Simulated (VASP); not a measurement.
# CaCl2 (Pnnm) in VASP: settings compared

The runs below take CaCl2 through electric field gradients, with LDA, r2SCAN.

Everything below comes from runs of VASP 6.6.1. Logs are shortened: lines on timing, memory, paths and dates and some standing lists are left out, and cuts for length are marked.

### Step 1. The structure

It takes space group Pnnm (No. 58, orthorhombic). Conventional cell: a = 6.029 Å, b = 6.310 Å, c = 4.050 Å, α = 90.00°, β = 90.00°, γ = 90.00°. Ca (site symmetry 2/m) is surrounded by 6 Cl at 2.68 Å. Cl (site symmetry m) is surrounded by 3 Ca at 2.68 Å.

The cell comes from a database or a generator and needn't be the stable form of this composition.

### Step 2. Electric field gradients, LDA

INCAR

```
PREC = Accurate ; ENCUT = 520
EDIFF = 1E-8 ; ISMEAR = 0
SIGMA = 0.01 ; LREAL = F
LASPH = T ; NELM = 80
ALGO = Normal ; ISIF = 2
LWAVE = F ; LCHARG = F
GGA = CA ; LEFG = T
NBANDS = 33
```

KPOINTS

```
Automatic mesh
0
Gamma
  3 3 5
```

POSCAR

```
CaCl2
1.0
    6.0286193288      0.0000000000      0.0000000000
    0.0000000000      6.3099857730      0.0000000000
    0.0000000000      0.0000000000      4.0498671768
Ca Cl
2 4
Direct
    0.5000000000      0.5000000000      0.5000000000
    0.0000000000      0.0000000000      0.0000000000
    0.2403251143      0.8441521435      0.5000000000
    0.7596748857      0.1558478565      0.5000000000
    0.7403251143      0.6558478565      0.0000000000
    0.2596748857      0.3441521435      0.0000000000
```

Potentials or basis: VASP PAW LDA potentials, release 64 (Ca_sv, Cl).

Command:

```console
$ cat potpaw_LDA.64/Ca_sv/POTCAR potpaw_LDA.64/Cl/POTCAR > POTCAR
$ mpirun -np 1 vasp_std > vasp.out
```

OUTCAR:

```text
PREC = Accurate
   ENCUT = 520
   EDIFF = 1E-8
   ISMEAR = 0
   LREAL = F
   LASPH = T
   NELM = 80
   ISIF = 2
   GGA = CA

 ion  position               nearest neighbor table
   1  0.500  0.500  0.500-   5 2.68   6 2.68   5 2.68   6 2.68   3 2.68   4 2.68
   2  0.000  0.000  0.000-   3 2.68   4 2.68   3 2.68   4 2.68   5 2.68   6 2.68
   3  0.240  0.844  0.500-   2 2.68   2 2.68   1 2.68
   4  0.760  0.156  0.500-   2 2.68   2 2.68   1 2.68
   5  0.740  0.656  0.000-   1 2.68   1 2.68   2 2.68
   6  0.260  0.344  0.000-   1 2.68   1 2.68   2 2.68

  LATTYP: Found a simple orthorhombic cell.
 ALAT       =     4.0498671768
 B/A-ratio  =     1.4885968022
 C/A-ratio  =     1.5580722768

  Lattice vectors:

 A1 = (   0.0000000000,   0.0000000000,   4.0498671768)
 A2 = (   6.0286193288,   0.0000000000,   0.0000000000)
 A3 = (   0.0000000000,   6.3099857730,   0.0000000000)

Analysis of symmetry for initial positions (statically):
=====================================================================
 Subroutine PRICEL returns:
 Original cell was already a primitive cell.

 Routine SETGRP: Setting up the symmetry group for a
 simple orthorhombic supercell.

 Subroutine GETGRP returns: Found  8 space group operations
 (whereof  4 operations were pure point group operations)
 out of a pool of  8 trial point group operations.

The static configuration has the point symmetry C_2h.
 The point group associated with its full space group is D_2h.

Analysis of symmetry for dynamics (positions and initial velocities):
=====================================================================
 Subroutine PRICEL returns:
 Original cell was already a primitive cell.

 Routine SETGRP: Setting up the symmetry group for a
 simple orthorhombic supercell.

 Subroutine GETGRP returns: Found  8 space group operations
 (whereof  4 operations were pure point group operations)
 out of a pool of  8 trial point group operations.

The dynamic configuration has the point symmetry C_2h.
 The point group associated with its full space group is D_2h.

 Subroutine INISYM returns: Found  8 space group operations
 (whereof  4 operations are pure point group operations),
[... 146 lines left out ...]
 Fermi energy:        -0.1152960329

 k-point     1 :       0.0000    0.0000    0.0000
  band No.  band energies     occupation
      1     -37.6970      2.00000
      2     -37.6945      2.00000
      3     -19.1371      2.00000
      4     -19.1356      2.00000
      5     -19.0560      2.00000
      6     -19.0555      2.00000
[... 421 lines left out ...]
     32       7.6824      0.00000
     33       7.8166      0.00000

------------------------ aborting loop because EDIFF is reached ----------------------------------------

  FORCE on cell =-STRESS in cart. coord.  units (eV):
  Direction    XX          YY          ZZ          XY          YZ          ZX
  --------------------------------------------------------------------------------------
  -------------------------------------------------------------------------------------
  Total        0.1262999      0.1328341      0.1589879     -0.0000000      0.0000000      0.0000000
  in kB        1.3134894      1.3814433      1.6534370     -0.0000000      0.0000000      0.0000000
  external PRESSURE =       1.4494566 kB  Pullay stress =       0.0000000 kB

 VOLUME and BASIS-vectors are now :
 -----------------------------------------------------------------------------
  energy-cutoff  :      520.00
  volume of cell :      154.06
      direct lattice vectors                 reciprocal lattice vectors
     6.028619329  0.000000000  0.000000000     0.165875459  0.000000000  0.000000000
     0.000000000  6.309985773  0.000000000     0.000000000  0.158478963  0.000000000
     0.000000000  0.000000000  4.049867177     0.000000000  0.000000000  0.246921678

 POSITION                                       TOTAL-FORCE (eV/Angst)
 -----------------------------------------------------------------------------------
      3.01431      3.15499      2.02493         0.000000      0.000000      0.000000
      0.00000      0.00000      0.00000         0.000000      0.000000      0.000000
      1.44883      5.32659      2.02493         0.013397      0.005137      0.000000
      4.57979      0.98340      2.02493        -0.013397     -0.005137     -0.000000
      4.46314      4.13839      0.00000         0.013397     -0.005137      0.000000
      1.56548      2.17160      0.00000        -0.013397      0.005137      0.000000
 -----------------------------------------------------------------------------------
    total drift:                               -0.000000     -0.000000     -0.000000

  FREE ENERGIE OF THE ION-ELECTRON SYSTEM (eV)
  ---------------------------------------------------
  free  energy   TOTEN  =       -28.0484387053 eV

  energy  without entropy=      -28.0484387053  energy(sigma->0) =      -28.04843871

 Electric field gradients (V/A^2)
---------------------------------------------------------------------
 ion       V_xx      V_yy      V_zz      V_xy      V_xz      V_yz
---------------------------------------------------------------------
   1       3.203     4.764    -7.967     3.726    -0.000     0.000
   2       3.203     4.764    -7.967    -3.726     0.000    -0.000
   3      -6.772    -5.489    12.261   -36.567    -0.000     0.000
   4      -6.772    -5.489    12.261   -36.567     0.000    -0.000
   5      -6.772    -5.489    12.261    36.567     0.000     0.000
   6      -6.772    -5.489    12.261    36.567    -0.000     0.000
---------------------------------------------------------------------

 Electric field gradients after diagonalization (V/A^2)
 (convention: |V_zz| > |V_xx| > |V_yy|)
----------------------------------------------------------------------
 ion       V_xx      V_yy      V_zz     asymmetry (V_yy - V_xx)/ V_zz
----------------------------------------------------------------------
   1       7.791     0.176    -7.967       0.956
   2       7.791     0.176    -7.967       0.956
   3      30.443    12.261   -42.703       0.426
   4      30.443    12.261   -42.703       0.426
   5      30.443    12.261   -42.703       0.426
   6      30.443    12.261   -42.703       0.426
----------------------------------------------------------------------

           NMR quadrupolar parameters

 Cq : quadrupolar parameter    Cq=e*Q*V_zz/h
 eta: asymmetry parameters     (V_yy - V_xx)/ V_zz
 Q  : nuclear electric quadrupole moment in mb (millibarn)
----------------------------------------------------------------------
 ion       Cq(MHz)       eta       Q (mb)
----------------------------------------------------------------------
   1      -0.019       0.956       1.000
   2      -0.019       0.956       1.000
   3      -0.103       0.426       1.000
   4      -0.103       0.426       1.000
   5      -0.103       0.426       1.000
   6      -0.103       0.426       1.000
----------------------------------------------------------------------
```

OSZICAR:

```text
N       E                     dE             d eps       ncg     rms          rms(c)
DAV:   1     0.433724839794E+03    0.43372E+03   -0.22321E+04   792   0.133E+03
DAV:   2     0.584567001895E+01   -0.42788E+03   -0.41324E+03  1021   0.337E+02
DAV:   3    -0.272941903864E+02   -0.33140E+02   -0.32946E+02  1180   0.888E+01
DAV:   4    -0.285407101961E+02   -0.12465E+01   -0.12445E+01  1360   0.165E+01
DAV:   5    -0.285808914776E+02   -0.40181E-01   -0.40175E-01  1136   0.205E+00    0.677E+00
DAV:   6    -0.281224280539E+02    0.45846E+00   -0.95750E-01  1000   0.366E+00    0.449E+00
DAV:   7    -0.280498072920E+02    0.72621E-01   -0.31621E-01  1088   0.249E+00    0.167E+00
DAV:   8    -0.280480063066E+02    0.18010E-02   -0.32011E-02  1152   0.100E+00    0.211E-01
DAV:   9    -0.280483013554E+02   -0.29505E-03   -0.23291E-03  1184   0.265E-01    0.862E-02
DAV:  10    -0.280484258977E+02   -0.12454E-03   -0.37435E-04  1216   0.832E-02    0.218E-02
DAV:  11    -0.280484352168E+02   -0.93191E-05   -0.47095E-05  1032   0.376E-02    0.135E-02
DAV:  12    -0.280484386567E+02   -0.34399E-05   -0.69419E-06  1232   0.132E-02    0.330E-03
DAV:  13    -0.280484386645E+02   -0.78307E-08   -0.70279E-07  1104   0.559E-03    0.157E-03
DAV:  14    -0.280484387030E+02   -0.38425E-07   -0.14697E-07  1152   0.171E-03    0.915E-04
DAV:  15    -0.280484387053E+02   -0.23083E-08   -0.65301E-09   688   0.482E-04
   1 F= -.28048439E+02 E0= -.28048439E+02  d E =-.268851E-15
```

Run time: 33 s. Hardware: 1 thread of AMD EPYC 9R45 (Zen 5), shared host; peak memory 0.19 GiB.

What came out:

* Free energy: -28.0484 eV
* Pressure: 0.1 GPa
* Largest force: 0.014 eV/Å
* Band gap on the k mesh: 5.20 eV, direct

Forces in eV/Å, atoms in the order of the input:
```
Ca   0.000  0.000  0.000
Ca   0.000  0.000  0.000
Cl   0.013  0.005  0.000
Cl  -0.013 -0.005  0.000
Cl   0.013 -0.005  0.000
Cl  -0.013  0.005  0.000
```

Levels at points of the mesh, in eV from the valence-band top:
| k point | band 20 | band 21 | band 22 | band 23 | band 24 | band 25 | band 26 | band 27 | band 28 | band 29 |
| --- | --- | --- | --- | --- | --- | --- | --- | --- | --- | --- |
| (0.00, 0.00, 0.00) | -1.00 | -0.35 | -0.13 | -0.03 | 0.00 | 5.20 | 5.52 | 5.99 | 6.22 | 6.48 |

Electric field gradients, principal values (V/Å²):
```csv
atom,Vxx,Vyy,Vzz
1 Ca,0.176,7.791,-7.967
2 Ca,0.176,7.791,-7.967
3 Cl,12.261,30.443,-42.703
4 Cl,12.261,30.443,-42.703
5 Cl,12.261,30.443,-42.703
6 Cl,12.261,30.443,-42.703
```

Caveat: an odd mesh through Γ misses points on the zone boundary, where band edges often lie.

### Step 3. Electric field gradients, r2SCAN

This run uses another cell than the first one, of 28.09 Å³/atom, 1.094 times its volume.

POSCAR

```
CaCl2
1.0
    6.2400000000      0.0000000000      0.0000000000
    0.0000000000      6.4300000000      0.0000000000
    0.0000000000      0.0000000000      4.2000000000
Ca Cl
2 4
Direct
    0.5000000000      0.5000000000      0.5000000000
    0.0000000000      0.0000000000      0.0000000000
    0.2129986645      0.8216100956      0.5000000000
    0.7870013355      0.1783899044      0.5000000000
    0.7129986645      0.6783899044      0.0000000000
    0.2870013355      0.3216100956      0.0000000000
```

INCAR.step1

```
PREC = Accurate ; ENCUT = 520
ISMEAR = 0 ; SIGMA = 0.01
LREAL = False ; LASPH = True
NELM = 80 ; NBANDS = 33
GGA = PE ; ALGO = Normal
EDIFF = 1E-4 ; LWAVE = True
LCHARG = False
```

INCAR.step2

```
PREC = Accurate ; ENCUT = 520
EDIFF = 1E-8 ; ISMEAR = 0
SIGMA = 0.01 ; LREAL = False
LASPH = True ; NELM = 80
ALGO = Normal ; ISIF = 2
LWAVE = False ; LCHARG = False
METAGGA = R2SCAN ; LMIXTAU = True
LEFG = True ; NBANDS = 33
ISTART = 1
```

KPOINTS is that of step 2.

Potentials or basis: VASP PAW PBE potentials, release 64 (Ca_sv, Cl).

Command:

```console
$ cat potpaw_PBE.64/Ca_sv/POTCAR potpaw_PBE.64/Cl/POTCAR > POTCAR
$ cp INCAR.step1 INCAR
$ mpirun -np 1 vasp_std > vasp.out
$ cp INCAR.step2 INCAR
$ mpirun -np 1 vasp_std > vasp.out
```

OUTCAR:

```text
PREC = Accurate
   ENCUT = 520
   EDIFF = 1E-8
   ISMEAR = 0
   LREAL = False
   LASPH = True
   NELM = 80
   ISIF = 2
   METAGGA = R2SCAN
   ISTART = 1

 ion  position               nearest neighbor table
   1  0.500  0.500  0.500-   3 2.74   4 2.74   5 2.74   6 2.74   5 2.74   6 2.74
   2  0.000  0.000  0.000-   5 2.74   6 2.74   3 2.74   4 2.74   3 2.74   4 2.74
   3  0.213  0.822  0.500-   1 2.74   2 2.74   2 2.74
   4  0.787  0.178  0.500-   1 2.74   2 2.74   2 2.74
   5  0.713  0.678  0.000-   2 2.74   1 2.74   1 2.74
   6  0.287  0.322  0.000-   2 2.74   1 2.74   1 2.74

  LATTYP: Found a simple orthorhombic cell.
 ALAT       =     4.2000000000
 B/A-ratio  =     1.4857142857
 C/A-ratio  =     1.5309523810

  Lattice vectors:

 A1 = (   0.0000000000,   0.0000000000,   4.2000000000)
 A2 = (   6.2400000000,   0.0000000000,   0.0000000000)
 A3 = (   0.0000000000,   6.4300000000,   0.0000000000)

[... 637 lines left out ...]
      4.44911      4.36205      0.00000         0.055793      0.029713     -0.000000
      1.79089      2.06795      0.00000        -0.055793     -0.029713      0.000000
 -----------------------------------------------------------------------------------
    total drift:                                0.000000     -0.000000     -0.000000

  FREE ENERGIE OF THE ION-ELECTRON SYSTEM (eV)
  ---------------------------------------------------
  free  energy   TOTEN  =       -54.5441812556 eV

  energy  without entropy=      -54.5441812556  energy(sigma->0) =      -54.54418126

 Electric field gradients (V/A^2)
---------------------------------------------------------------------
 ion       V_xx      V_yy      V_zz      V_xy      V_xz      V_yz
---------------------------------------------------------------------
   1       5.215     4.068    -9.284     4.772    -0.000     0.000
   2       5.215     4.068    -9.284    -4.772    -0.000    -0.000
   3      -8.466    -6.228    14.695   -34.778     0.000     0.000
   4      -8.466    -6.228    14.695   -34.778    -0.000     0.000
   5      -8.466    -6.228    14.695    34.778    -0.000    -0.000
   6      -8.466    -6.228    14.695    34.778    -0.000     0.000
---------------------------------------------------------------------

 Electric field gradients after diagonalization (V/A^2)
 (convention: |V_zz| > |V_xx| > |V_yy|)
----------------------------------------------------------------------
 ion       V_xx      V_yy      V_zz     asymmetry (V_yy - V_xx)/ V_zz
----------------------------------------------------------------------
   1      -9.284    -0.164     9.448       0.965
   2      -9.284    -0.164     9.448       0.965
   3      27.449    14.695   -42.143       0.303
   4      27.449    14.695   -42.143       0.303
   5      27.449    14.695   -42.143       0.303
   6      27.449    14.695   -42.143       0.303
----------------------------------------------------------------------

           NMR quadrupolar parameters

 Cq : quadrupolar parameter    Cq=e*Q*V_zz/h
 eta: asymmetry parameters     (V_yy - V_xx)/ V_zz
 Q  : nuclear electric quadrupole moment in mb (millibarn)
----------------------------------------------------------------------
 ion       Cq(MHz)       eta       Q (mb)
----------------------------------------------------------------------
   1       0.023       0.965       1.000
   2       0.023       0.965       1.000
   3      -0.102       0.303       1.000
   4      -0.102       0.303       1.000
   5      -0.102       0.303       1.000
   6      -0.102       0.303       1.000
----------------------------------------------------------------------
```

OUTCAR.step1:

```text
PREC = Accurate
   ENCUT = 520
   ISMEAR = 0
   LREAL = False
   LASPH = True
[... 658 lines left out ...]
      1.32911      5.28295      2.10000         0.045092     -0.021234      0.000000
      4.91089      1.14705      2.10000        -0.045092      0.021234      0.000000
      4.44911      4.36205      0.00000         0.045092      0.021234     -0.000000
      1.79089      2.06795      0.00000        -0.045092     -0.021234      0.000000
 -----------------------------------------------------------------------------------
    total drift:                                0.000000     -0.000000     -0.000000

  FREE ENERGIE OF THE ION-ELECTRON SYSTEM (eV)
  ---------------------------------------------------
  free  energy   TOTEN  =       -25.5986294778 eV

  energy  without entropy=      -25.5986294778  energy(sigma->0) =      -25.59862948
```

OSZICAR.step1:

```text
N       E                     dE             d eps       ncg     rms          rms(c)
DAV:   1     0.436028083116E+03    0.43603E+03   -0.22183E+04   792   0.132E+03
DAV:   2     0.890468907970E+01   -0.42712E+03   -0.41322E+03  1062   0.331E+02
DAV:   3    -0.247487502741E+02   -0.33653E+02   -0.33490E+02  1184   0.881E+01
DAV:   4    -0.259842098177E+02   -0.12355E+01   -0.12332E+01  1360   0.165E+01
DAV:   5    -0.260286916431E+02   -0.44482E-01   -0.44476E-01  1176   0.219E+00    0.668E+00
DAV:   6    -0.255617852271E+02    0.46691E+00   -0.12189E+00  1016   0.404E+00    0.456E+00
DAV:   7    -0.255699783987E+02   -0.81932E-02   -0.41061E-01  1144   0.271E+00    0.203E+00
DAV:   8    -0.255951012325E+02   -0.25123E-01   -0.52092E-02  1056   0.128E+00    0.203E-01
DAV:   9    -0.255972437684E+02   -0.21425E-02   -0.37347E-03  1192   0.329E-01    0.112E-01
DAV:  10    -0.255984709560E+02   -0.12272E-02   -0.10442E-03  1000   0.164E-01    0.286E-02
DAV:  11    -0.255986253682E+02   -0.15441E-03   -0.22533E-04   880   0.860E-02    0.123E-02
DAV:  12    -0.255986294778E+02   -0.41096E-05   -0.10967E-05   704   0.212E-02
   1 F= -.25598629E+02 E0= -.25598629E+02  d E =-.220933E-70
```

Run time: 2.6 min. Hardware: 1 thread of AMD EPYC 9R45 (Zen 5), shared host; peak memory 0.27 GiB.

What came out:

```
Free energy            : -54.5442 eV
Pressure               : 0.4 GPa
Largest force          : 0.063 eV/Å
Band gap on the k mesh : 6.03 eV, direct
```

Forces on the atoms (eV/Å):
```
Ca   0.000  0.000  0.000
Ca   0.000  0.000  0.000
Cl   0.056 -0.030  0.000
Cl  -0.056  0.030  0.000
Cl   0.056  0.030  0.000
Cl  -0.056 -0.030  0.000
```

Electric field gradients, principal values (V/Å²):
| atom | Vxx | Vyy | Vzz |
| --- | --- | --- | --- |
| 1 Ca | -0.164 | -9.284 | 9.448 |
| 2 Ca | -0.164 | -9.284 | 9.448 |
| 3 Cl | 14.695 | 27.449 | -42.143 |
| 4 Cl | 14.695 | 27.449 | -42.143 |
| 5 Cl | 14.695 | 27.449 | -42.143 |
| 6 Cl | 14.695 | 27.449 | -42.143 |

Caveat: the PAW data sets were made with another functional, which shifts forces and pressure a little; an odd mesh through Γ misses points on the zone boundary, where band edges often lie.
